**Q:** What kind of crystal is bismuth, and which motions show up in its Raman spectrum?

**A:** It is a distorted simple cubic crystal. In the measured cell used here as reference, each atom has three neighbours at 3.06 Å and three at 3.52 Å instead of six equal ones, because the half-filled p bands gain energy when bonds alternate in length. The short bonds form puckered bilayers, and the long ones link them along the trigonal axis. With two atoms in the primitive cell there are three optical modes. In $A_{1g}$ the atoms move against each other along the axis, and in the degenerate pair $E_g$ they do so across it.

**Q:** I have two bands from bismuth nanocrystals. Are they comparable with a perfect crystal?

**A:** The values come from "Bismuth Quantum Dots in Annealed GaAsBi/AlAs Quantum Wells" (2017, doi:10.1186/s11671-017-2205-7). The bands appear after annealing at 750 °C.

| quantity, as the paper describes it | measured | unit | conditions | method | source |
| --- | --- | --- | --- | --- | --- |
| Raman mode: Eg | 72 | cm⁻¹ | – | Raman backscattering, 532 nm | this paper |
| Raman mode: A1g | 96 | cm⁻¹ | – | Raman backscattering, 532 nm | this paper |

The particles are predominantly bismuth. Their size follows the well width, and this sample has three wells of 10 nm and one of 20 nm, so they are not all about 10 nm across. The paper assigns the bands by comparison with earlier work on crystalline bismuth. It gives no error for either frequency and does not state the sample temperature, which I take to be near room temperature. From memory, the bulk shows them near 71 and 97 cm$^{-1}$ at room temperature. The nanocrystals thus vibrate like the bulk to within about 1 cm$^{-1}$, and an infinite crystal is a fair model.

**Q:** Which level of theory would you choose?

**A:** Both frequencies follow from ground-state forces, so ordinary density functionals are the natural start. LDA is the simplest rung and is expected to pull the bilayers too close. PBE loosens the bonds, and the D3(BJ) term restores some attraction between bilayers at almost no extra cost. Phonon runs with plain PBE and rev-vdW-DF2 were planned but did not finish in time, so the effect of the dispersion term cannot be separated from that of PBE itself.

**Q:** How is the calculation set up?

**A:** The program is VASP 6.6.1. Both modes belong to the zone centre, so the two-atom cell is enough. The first step relaxes cell and atoms once more. The second, with `IBRION = 6`, displaces atoms by 0.015 Å and builds the force constants.

The input:

```
=== INCAR.step1 ===
SYSTEM = Bi
  PREC = Accurate
  ENCUT = 600
  EDIFF = 1E-8
  ISMEAR = 1
  SIGMA = 0.2
  LREAL = .FALSE.
  LASPH = .TRUE.
  NELM = 80
  ALGO = Normal
  ISIF = 3
  LWAVE = .FALSE.
  LCHARG = .FALSE.
  GGA = CA
  KPAR = 2
  IBRION = 2
  NSW = 40
  EDIFFG = -0.002
=== INCAR.step2 ===
SYSTEM = Bi
  PREC = Accurate
  ENCUT = 600
  EDIFF = 1E-8
  ISMEAR = 1
  SIGMA = 0.2
  LREAL = .FALSE.
  LASPH = .TRUE.
  NELM = 80
  ALGO = Normal
  ISIF = 2
  LWAVE = .FALSE.
  LCHARG = .FALSE.
  GGA = CA
  KPAR = 2
  IBRION = 6
  NFREE = 2
  POTIM = 0.015
  NSW = 1
=== KPOINTS ===
Automatic mesh
0
G
  18 18 18
  0 0 0
=== POSCAR at the start ===
Bi
1.0
    2.2505807748      1.2993734161      3.8267760067
   -2.2505807748      1.2993734161      3.8267760067
   -0.0000000000     -2.5987468324      3.8267760067
  Bi
     2
Direct
     0.2372299200400055    0.2372299200400055    0.2372299200400055
     0.7627700799599945    0.7627700799599945    0.7627700799599945
=== PAW datasets ===
Bi_d (LDA set)
[the cell comes from an earlier relaxation]
```

Run as:

```
cp INCAR.step1 INCAR
mpirun -np 2 vasp_std > vasp.out
cp CONTCAR POSCAR
cp INCAR.step2 INCAR
mpirun -np 2 vasp_std > vasp.out
```

Printed output ([...] marks what is left out):

```
--- OSZICAR ---
[last line of the first step]
   9 F= -.91205006E+01 E0= -.91214129E+01  d E =-.621908E-06
--- OUTCAR ---
 Subroutine INISYM returns: Found 12 space group operations
 Found    580 irreducible k-points:
   k-points           NKPTS =    580   k-points in BZ     NKDIM =    580   number of bands    NBANDS=     19
[...]
   1 f  =    2.900145 THz    18.222151 2PiTHz   96.738438 cm-1    11.994032 meV
   2 f  =    1.853931 THz    11.648591 2PiTHz   61.840479 cm-1     7.667239 meV
   3 f  =    1.853931 THz    11.648591 2PiTHz   61.840479 cm-1     7.667239 meV
   4 f  =    0.000000 THz     0.000000 2PiTHz    0.000001 cm-1     0.000000 meV
   5 f  =    0.000000 THz     0.000000 2PiTHz    0.000001 cm-1     0.000000 meV
   6 f  =    0.000000 THz     0.000000 2PiTHz    0.000000 cm-1     0.000000 meV
```

It took 61 min of wall time (2 h of CPU time) on 2 MPI ranks of AMD EPYC 9R45 (Zen 5), shared host; peak memory 5.2 GiB.

In the frequency list, line 1 is $A_{1g}$ and the equal lines 2 and 3 are $E_g$. The last three are the acoustic modes, which vanish as they should. Two features of the input matter later: the smearing `SIGMA = 0.2`, in eV, and the lack of any spin–orbit setting.

The second run changes the functional, the dispersion switch, the dataset, the starting cell and the electronic minimiser.

The input, as changes against the previous one (- removed, + added):

```diff
-INCAR.step1: ALGO = Normal
+INCAR.step1: ALGO = Fast
-INCAR.step1: GGA = CA
+INCAR.step1: GGA = PE
+INCAR.step1: IVDW = 12
-INCAR.step2: ALGO = Normal
+INCAR.step2: ALGO = Fast
-INCAR.step2: GGA = CA
+INCAR.step2: GGA = PE
+INCAR.step2: IVDW = 12
-POSCAR: 2.25058 1.29937 3.82678
-POSCAR: -2.25058 1.29937 3.82678
-POSCAR: -0.00000 -2.59875 3.82678
+POSCAR: 2.26786 1.30935 3.87895
+POSCAR: -2.26786 1.30935 3.87895
+POSCAR: 0.00000 -2.61870 3.87895
-POSCAR: 0.23723 0.23723 0.23723
-POSCAR: 0.76277 0.76277 0.76277
-PAW: Bi_d (LDA set)
+POSCAR: 0.23707 0.23707 0.23707
+POSCAR: 0.76293 0.76293 0.76293
+PAW: Bi_d (PBE set)
```

Run as:

```
cp INCAR.step1 INCAR
mpirun -np 2 vasp_std > vasp.out
cp CONTCAR POSCAR
cp INCAR.step2 INCAR
mpirun -np 2 vasp_std > vasp.out
```

Printed output ([...] marks what is left out):

```
--- OSZICAR ---
[last line of the first step]
   5 F= -.86644383E+01 E0= -.86653534E+01  d E =-.316285E-04
--- OUTCAR ---
 Subroutine INISYM returns: Found 12 space group operations
 Found    580 irreducible k-points:
[...]
   1 f  =    2.939426 THz    18.468957 2PiTHz   98.048689 cm-1    12.156483 meV
   2 f  =    1.958095 THz    12.303075 2PiTHz   65.315026 cm-1     8.098027 meV
   3 f  =    1.958095 THz    12.303075 2PiTHz   65.315026 cm-1     8.098027 meV
   4 f  =    0.000000 THz     0.000000 2PiTHz    0.000001 cm-1     0.000000 meV
   5 f  =    0.000000 THz     0.000000 2PiTHz    0.000001 cm-1     0.000000 meV
   6 f/i=    0.000000 THz     0.000000 2PiTHz    0.000001 cm-1     0.000000 meV
```

The run used 87 min of wall time (2.9 h of CPU time) on 2 MPI ranks of Intel Xeon 6975P-C (Granite Rapids), shared host; peak memory 5.5 GiB.

Either job needs two to three hours of CPU time.

**Q:** How close do they come?

**A:** One mode agrees and the other does not.

| quantity | unit | measured | LDA: value, miss | PBE+D3(BJ): value, miss |
| --- | --- | --- | --- | --- |
| Eg Raman mode | cm⁻¹ | 72 | 61.8, −10.2 (−14.1 %) | 65.3, −6.7 (−9.3 %) |
| A1g Raman mode | cm⁻¹ | 96 | 96.7, +0.7 (+0.8 %) | 98.0, +2.0 (+2.1 %) |
| CPU time of the runs behind the values | min |  | 120 (EPYC 9R45) | 170 (Xeon 6975P) |

A harmonic calculation with static nuclei should lie perhaps 1 to 3 % above a room-temperature band, and from memory bismuth, a soft crystal, hardens somewhat more than that on cooling. For $A_{1g}$, PBE+D3(BJ) falls inside the 1 to 3 % and LDA just under it, so both are close and may even be slightly soft; with no stated error the data do not separate them firmly there. $E_g$ is clearly too low in both, less so with PBE+D3(BJ), and the missing thermal softening makes the true shortfall larger still. Nor would a common scale factor help: the ratio of $A_{1g}$ to $E_g$ is 1.33 in the measurement, 1.56 in LDA and 1.50 in PBE+D3(BJ).

**Q:** Could confinement, strain or laser heating have shifted my $E_g$ band?

**A:** Not by 7 to 10 cm$^{-1}$, given how close it lies to the bulk value. Heating would also have lowered it, whereas the measured band lies above the calculated ones. The fault is more likely on my side.

**Q:** Bismuth is heavy. Is it the missing spin–orbit coupling?

**A:** That is a serious omission, but probably not the cause of this miss. Theory leads me to expect that the coupling weakens the short p bonds and lowers both modes. Including it would then worsen $E_g$ and could spoil the agreement for $A_{1g}$. Repeating the phonons with the coupling switched on would settle both sign and size.

**Q:** What else could make $E_g$ too soft?

**A:** The relaxed structure is the first suspect. The long and short bonds differ by 0.46 Å in the reference cell, but by only 0.35 Å in LDA and 0.36 Å in PBE+D3(BJ). These two figures belong to the starting cells of the phonon jobs, whose first step lowered them by less than 0.01 Å. The reference cell was measured near 78 K and is good to about 1 % at best, yet the long bond is too short by 3 % and 2 %. Both calculations therefore sit too close to the cubic parent, where the restoring forces that come with the distortion fade.

This would also explain why LDA, with the smaller volume, has the lower frequencies, although compression normally stiffens a lattice. Two functionals are thin evidence, however, and phonons in the measured cell would be the direct test.

The smearing is the second suspect. The paper lists literature Fermi energies of 11.6 and 26.6 meV for bulk bismuth, about a tenth of the 0.2 eV used. Such broad smearing may blur the energy gained by the distortion, and so soften the modes. The earlier relaxations, with a width of 0.1 eV on a 10×10×10 mesh, gave almost the same bonds, so halving the width does not restore the distortion. What the width does to the frequencies is unknown; a much smaller one on a denser mesh would show it.

**Q:** But shouldn't a weak distortion soften $A_{1g}$ as well?

**A:** It should, and that is the awkward point. Perhaps the missing spin–orbit coupling raises $A_{1g}$ by about as much as the weak distortion lowers it, while in $E_g$ the second effect wins. That is conjecture, and until the two are separated I would not count the $A_{1g}$ result as proof of a good description.

**Q:** What do the two numbers tell us physically?

**A:** In the cubic parent the three optical motions are equivalent, and the distortion singles out one axis. $A_{1g}$ then changes the size of the distortion, while $E_g$ tilts its direction. The calculations give about the right stiffness against the first and make the second too easy.

For your sample, the bands fit ordinary rhombohedral bismuth, which has just these two Raman frequencies, in this order. The identification of the lower band rests on that and on the known bulk spectrum, not on the computed $E_g$ value. Neither band shows whether the particles have become semiconducting, as the paper proposes from their luminescence: their lattice vibrates like that of the semimetal.

Results with r2SCAN are not shown here.
